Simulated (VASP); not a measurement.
# NaSe (Fm-3m) in VASP: a series of runs, part 2 of 2

VASP 6.6.1. Earlier steps stand in the parts before.

**3. Relaxation of cell and atoms, PBEsol**

Contents of INCAR:

```
SYSTEM = NaSe
ALGO     = Normal         ! electronic algorithm
EDIFF    = 1E-7           ! SCF threshold, eV
EDIFFG   = -0.01          ! ionic threshold
ENCUT    = 600            ! plane-wave cutoff, eV
GGA      = PS             ! functional
IBRION   = 2              ! ionic algorithm
ISIF     = 3              ! what is computed and relaxed
ISMEAR   = -1             ! smearing method
LASPH    = .TRUE.         ! aspherical terms in the spheres
LCHARG   = .FALSE.        ! write CHGCAR
LREAL    = .FALSE.        ! projectors in reciprocal space
LWAVE    = .FALSE.        ! write WAVECAR
NELM     = 100            ! most SCF steps
NSW      = 60             ! ionic steps
PREC     = Accurate       ! precision mode
SIGMA    = 0.15           ! smearing width, eV
```

Contents of KPOINTS:

```
k-points
0
G
  7 7 7
  0 0 0
```

Contents of POSCAR:

```
NaSe
1.0
    4.2331100000      0.0000000000      0.0000000000
    2.1165550000      3.6659807970      0.0000000000
    2.1165550000      1.2219935990      3.4563198417
Na Se
1 1
Direct
    0.0000000000      0.0000000000      0.0000000000
    0.5000000000      0.5000000000      0.5000000000
```

Potentials or basis: VASP PAW PBE potentials, release 64 (Na_pv, Se).

Run with:

```console
$ cat potpaw_PBE.64/Na_pv/POTCAR potpaw_PBE.64/Se/POTCAR > POTCAR
$ mpirun -np 1 vasp_std > vasp.out
```

OUTCAR:

```text
SYSTEM = NaSe
   EDIFF = 1E-7
   EDIFFG = -0.01
   ENCUT = 600
   GGA = PS
   IBRION = 2
   ISIF = 3
   ISMEAR = -1
   LASPH = .TRUE.
   LREAL = .FALSE.
   NELM = 100
   NSW = 60
   PREC = Accurate

 ion  position               nearest neighbor table
   1  0.000  0.000  0.000-
   2  0.500  0.500  0.500-

  LATTYP: Found a face centered cubic cell.
 ALAT       =     5.9865215730

  Lattice vectors:

 A1 = (   4.2331100000,   0.0000000000,   0.0000000000)
 A2 = (   2.1165550000,   3.6659807970,   0.0000000000)
 A3 = (   2.1165550000,   1.2219935990,   3.4563198417)

Analysis of symmetry for initial positions (statically):
=====================================================================
 Subroutine PRICEL returns:
 Original cell was already a primitive cell.

 Routine SETGRP: Setting up the symmetry group for a
 face centered cubic supercell.

 Subroutine GETGRP returns: Found 48 space group operations
 (whereof 48 operations were pure point group operations)
 out of a pool of 48 trial point group operations.

The static configuration has the point symmetry O_h .

Analysis of symmetry for dynamics (positions and initial velocities):
=====================================================================
 Subroutine PRICEL returns:
 Original cell was already a primitive cell.

 Routine SETGRP: Setting up the symmetry group for a
 face centered cubic supercell.

 Subroutine GETGRP returns: Found 48 space group operations
 (whereof 48 operations were pure point group operations)
 out of a pool of 48 trial point group operations.

The dynamic configuration has the point symmetry O_h .

 Subroutine INISYM returns: Found 48 space group operations
 (whereof 48 operations are pure point group operations),
 and found     1 'primitive' translations

----------------------------------------------------------------------------------------

                                     Primitive cell

  volume of cell :      53.6369

  direct lattice vectors                    reciprocal lattice vectors
     4.233110000  0.000000000  0.000000000     0.236232935 -0.136389149 -0.096441692
     2.116555000  3.665980797  0.000000000     0.000000000  0.272778297 -0.096441692
     2.116555000  1.221993599  3.456319842     0.000000000  0.000000000  0.289325076

  length of vectors
     4.233110000  4.233110000  4.233110000     0.289325076  0.289325076  0.289325076

  position of ions in fractional coordinates (direct lattice)
     0.000000000  0.000000000  0.000000000
     0.500000000  0.500000000  0.500000000

  ion indices of the primitive-cell ions
   primitive index   ion index
                 1           1
                 2           2

----------------------------------------------------------------------------------------

 KPOINTS: k-points

Automatic generation of k-mesh.
 Grid dimensions read from file:
 generate k-points for:    7    7    7

 Generating k-lattice:

  Cartesian coordinates                     Fractional coordinates (reciprocal lattice)
     0.033747562 -0.019484164 -0.013777385     0.142857143  0.000000000  0.000000000
     0.000000000  0.038968328 -0.013777385     0.000000000  0.142857143  0.000000000
     0.000000000  0.000000000  0.041332154     0.000000000  0.000000000  0.142857143

  Length of vectors
     0.041332154  0.041332154  0.041332154

  Shift w.r.t. Gamma in fractional coordinates (k-lattice)
     0.000000000  0.000000000  0.000000000

 Subroutine IBZKPT returns following result:
 ===========================================

 Found     20 irreducible k-points:

 Following reciprocal coordinates:
            Coordinates               Weight
  0.000000  0.000000  0.000000      1.000000
  0.142857  0.000000  0.000000      8.000000
  0.285714 -0.000000 -0.000000      8.000000
  0.428571 -0.000000  0.000000      8.000000
  0.142857  0.142857  0.000000      6.000000
  0.285714  0.142857 -0.000000     24.000000
[... 12 lines left out ...]
 -0.428571  0.428571  0.142857     24.000000
 -0.285714  0.428571  0.142857     24.000000
   k-points           NKPTS =     20   k-points in BZ     NKDIM =     20   number of bands    NBANDS=     10
   number of dos      NEDOS =    301   number of ions     NIONS =      2
   total plane-waves  NPLWV =  46656
   dimension x,y,z NGX =    36 NGY =   36 NGZ =   36
   dimension x,y,z NGXF=    72 NGYF=   72 NGZF=   72
   ions per type =               1   1
   NGX,Y,Z   is equivalent  to a cutoff of  14.14, 14.14, 14.14 a.u.
   NGXF,Y,Z  is equivalent  to a cutoff of  28.28, 28.28, 28.28 a.u.
 SYSTEM =  NaSe
   PREC   = accura    normal or accurate (medium, high low for compatibility)
   ISTART =      0    job   : 0-new  1-cont  2-samecut
   ICHARG =      2    charge: 1-file 2-atom 10-const
   ISPIN  =      1    spin polarized calculation?
   LNONCOLLINEAR =      F non collinear calculations
   LSORBIT =      F    spin-orbit coupling
   LASPH  =      T    aspherical Exc in radial PAW
   ENCUT  =  600.0 eV  44.10 Ry    6.64 a.u.   8.45  8.45  8.45*2*pi/ulx,y,z
   NELM   =    100;   NELMIN=  2; NELMDL= -5     # of ELM steps
   EDIFF  = 0.1E-06   stopping-criterion for ELM
   LREAL  =      F    real-space projection
   EDIFFG = -.1E-01   stopping-criterion for IOM
   NSW    =     60    number of steps for IOM
   IBRION =      2    ionic relax: 0-MD 1-quasi-New 2-CG
   NFREE  =      1    steps in history (QN), initial steepest desc. (CG)
   ISIF   =      3    stress and relaxation
   ISYM   =      2    0-nonsym 1-usesym 2-fastsym
   POTIM  = 0.5000    time-step for ionic-motion
   TEBEG  =    0.0;   TEEND  =   0.0 temperature during run
   PSTRESS=    0.0 pullay stress
   NELECT =      13.0000    total number of electrons
   NUPDOWN=      -1.0000    fix difference up-down
   EMIN   =  10.00;   EMAX   =-10.00  energy-range for DOS
   EFERMI =   0.00;   METHOD = LEGACY
   ISMEAR =    -1;   SIGMA  =   0.15  broadening in eV -4-tet -1-fermi 0-gaus
   EFERMI_NEDOS =   21; number of points for ismear=-14 and -15
   IALGO  =     38    algorithm
   IMIX   =      4    mixing-type and parameters
     AMIX     =   0.40;   BMIX     =  1.00
     AMIX_MAG =   1.60;   BMIX_MAG =  1.00
  volume/ion in A,a.u.               =      26.82       180.98
  Fermi-wavevector in a.u.,A,eV,Ry     =   1.020708  1.928858 14.175151  1.041844
  Thomas-Fermi vector in A             =   2.154292
   LORBIT       =      0    0 simple, 1 ext, 2 COOP (PROOUT), +10 PAW based schemes
   GGA     = PS    functional components
   LHFCALC =     F    Hartree Fock is set to
   AEXX    =    0.0000 exact exchange contribution
   IVDW    =     0    specifies the selected vdW correction
   LEPSILON=     F    determine dielectric tensor
   LRPA    =     F    only Hartree local field effects (RPA)
 conjugate gradient relaxation of ions
 non-spin polarized calculation
  energy-cutoff  :      600.00
  volume of cell :       53.64
 maximum number of plane-waves:      1814
 NGX is ok and might be reduce to    36
   NGX = 17   NGY = 17   NGZ = 17

--------------------------------------- Ionic step        1  -------------------------------------------

 number of electron      13.0000007 magnetization

 Free energy of the ion-electron system (eV)
  ---------------------------------------------------
  ext. energy  EPLUGINS =         0.00000000
  ---------------------------------------------------
  free energy    TOTEN  =        -6.06297404 eV

  energy without entropy =       -5.85306496  energy(sigma->0) =       -5.95801950

 E-fermi :  -0.0091     XC(G=0):  -8.2484

 val. band max:       -0.0374182443   @ k =  -0.4286   0.1429  -0.0000
 cond. band min:       0.0139156697   @ k =   0.2857   0.1429  -0.0000
 fundamental gap:      0.0513339140
 Fermi energy:        -0.0091424944

 k-point     1 :       0.0000    0.0000    0.0000
  band No.  band energies     occupation
      1     -22.0585      2.00000
      2     -22.0585      2.00000
      3     -22.0585      2.00000
      4     -11.4380      2.00000
      5       0.4084      0.11646
      6       0.4084      0.11646
      7       0.4084      0.11646
      8       3.6882      0.00000
      9       8.6568      0.00000
     10       8.6568      0.00000
[... 350 lines left out ...]
  energy  without entropy=       -5.8799703669  energy(sigma->0) =       -5.97924382

--------------------------------------- Ionic step        4  -------------------------------------------

 number of electron      12.9999994 magnetization

 Free energy of the ion-electron system (eV)
  ---------------------------------------------------
  ext. energy  EPLUGINS =         0.00000000
  ---------------------------------------------------
  free energy    TOTEN  =        -6.07860542 eV

  energy without entropy =       -5.88093990  energy(sigma->0) =       -5.97977266

 E-fermi :   0.3582     XC(G=0):  -8.5201

 val. band max:        0.3327349795   @ k =  -0.4286   0.1429  -0.0000
 cond. band min:       0.3917646020   @ k =   0.2857   0.1429  -0.0000
 fundamental gap:      0.0590296225
 Fermi energy:         0.3582397619

 k-point     1 :       0.0000    0.0000    0.0000
  band No.  band energies     occupation
      1     -21.6003      2.00000
      2     -21.6003      2.00000
      3     -21.6003      2.00000
      4     -11.2286      2.00000
      5       0.8387      0.07809
      6       0.8387      0.07809
      7       0.8387      0.07809
      8       4.3489      0.00000
      9       9.1021      0.00000
     10       9.1021      0.00000
[... 274 lines left out ...]
  FREE ENERGIE OF THE ION-ELECTRON SYSTEM (eV)
  ---------------------------------------------------
  free  energy   TOTEN  =        -6.0786054245 eV

  energy  without entropy=       -5.8809398987  energy(sigma->0) =       -5.97977266

 reached required accuracy - stopping structural energy minimisation
```

It took 30 s on 1 thread of Intel Xeon Platinum 8559C (Emerald Rapids), shared host; peak memory 0.22 GiB.

Results:

- Free energy: -6.0786 eV
- Relaxed volume: 25.09 Å³/atom
- Relaxed cell: a = 4.140 Å, b = 4.140 Å, c = 4.140 Å, α = 60.00°, β = 60.00°, γ = 60.00°
- Space group after relaxing (to 0.05 Å): Fm-3m (No. 225)
- Energy gained by relaxing: 7.8 meV/atom
- Ionic steps: 4
- Pressure after relaxing: 0.0 GPa
- Band gap on the k mesh: none (metal or under the smearing width)

The path:
```
step  energy change (eV)  largest force (eV/Å)  pressure (GPa)  volume (Å³)
   1              0.0000                0.0000           -1.36        53.64
   2             -0.0116                0.0000           -0.73        51.89
   3             -0.0155                0.0000           -0.11        50.43
   4             -0.0156                0.0000            0.00        50.19
```

Final structure:
```
Na Se
1.0
     4.14041    0.00000    0.00000
     2.07021    3.58570    0.00000
     2.07021    1.19523    3.38063
Na Se
1 1
Cartesian
  6.2106 3.5857 0.0000
  4.1404 2.3905 1.6903
```

Caveat: the PAW data sets were made with another functional, which shifts forces and pressure a little.

**4. Relaxation of cell and atoms, PBEsol+D3(BJ)**

Contents of INCAR:

```
  PREC = Accurate
  ENCUT = 600
  EDIFF = 1E-6
  ISMEAR = -1
  SIGMA = 0.15
  LREAL = False
  LASPH = True
  NELM = 60
  ALGO = Normal
  ISIF = 3
  LWAVE = False
  LCHARG = False
  GGA = PS
  IVDW = 12
  IBRION = 2
  NSW = 60
  EDIFFG = -0.01
```

Contents of KPOINTS:

```
Automatic mesh
0
Gamma
  7 7 7
```

POSCAR is that of step 3.

Run with:

```console
$ cat potpaw_PBE.64/Na_pv/POTCAR potpaw_PBE.64/Se/POTCAR > POTCAR
$ mpirun -np 1 vasp_std > vasp.out
```

Wall time 27 s (1 thread of Intel Xeon Platinum 8559C (Emerald Rapids), shared host); peak memory 0.23 GiB.

Results (log left out):

| Item | Value |
| --- | --- |
| Free energy | -6.6039 eV |
| Relaxed volume | 23.45 Å³/atom |
| Relaxed cell | a = 4.048 Å, b = 4.048 Å, c = 4.048 Å, α = 60.00°, β = 60.00°, γ = 60.00° |
| Space group after relaxing (to 0.05 Å) | Fm-3m (No. 225) |
| Energy gained by relaxing | 33.2 meV/atom |
| Ionic steps | 4 |
| Pressure after relaxing | 0.1 GPa |
| Band gap on the k mesh | none (metal or under the smearing width) |
| Dispersion energy per atom | -0.272 eV |

Step by step:
```
step  energy change (eV)  largest force (eV/Å)  pressure (GPa)  volume (Å³)
   1              0.0000                0.0000           -2.80        53.64
   2             -0.0497                0.0000           -1.57        50.08
   3             -0.0658                0.0000           -0.33        47.52
   4             -0.0665                0.0000            0.06        46.90
```

Final structure:
```xyz
2
Lattice="4.0479 0.0000 0.0000 2.0239 3.5055 0.0000 2.0239 1.1685 3.3051" Properties=species:S:1:pos:R:3 pbc="T T T"
Na    0.0000    0.0000    0.0000
Se    4.0479    2.3370    1.6525
```

Levels at points of the mesh, in eV from the Fermi level:
```
           k point  band 5  band 6  band 7  band 8  band 9  band 10
(0.00, 0.00, 0.00)    0.55    0.55    0.55    4.33    8.82     8.82
```

Caveat: the PAW data sets were made with another functional, which shifts forces and pressure a little; pairwise dispersion overbinds metals, which lowers pressure and volume.

**5. Overview**

```csv
level,potentials or basis,gap on the mesh (eV),pressure (GPa),relaxed volume (Å³/atom)
LDA,"VASP PAW LDA potentials, release 64 (Na_pv, Se)",none,0.0,23.50
PBEsol,"VASP PAW PBE potentials, release 64 (Na_pv, Se)",none,0.0,25.09
PBEsol+D3(BJ),"VASP PAW PBE potentials, release 64 (Na_pv, Se)",none,0.1,23.45
```

Alike in all rows: task relaxation of cell and atoms; no spin polarisation; cell relaxed; k mesh 7 × 7 × 7; cutoff (eV) 600; smearing fermi-dirac 0.15 eV.

Caveats: the PAW data sets were made with another functional, which shifts forces and pressure a little (some runs); pairwise dispersion overbinds metals, which lowers pressure and volume (some runs).

Absolute energies hang on the potentials; compare differences alone.
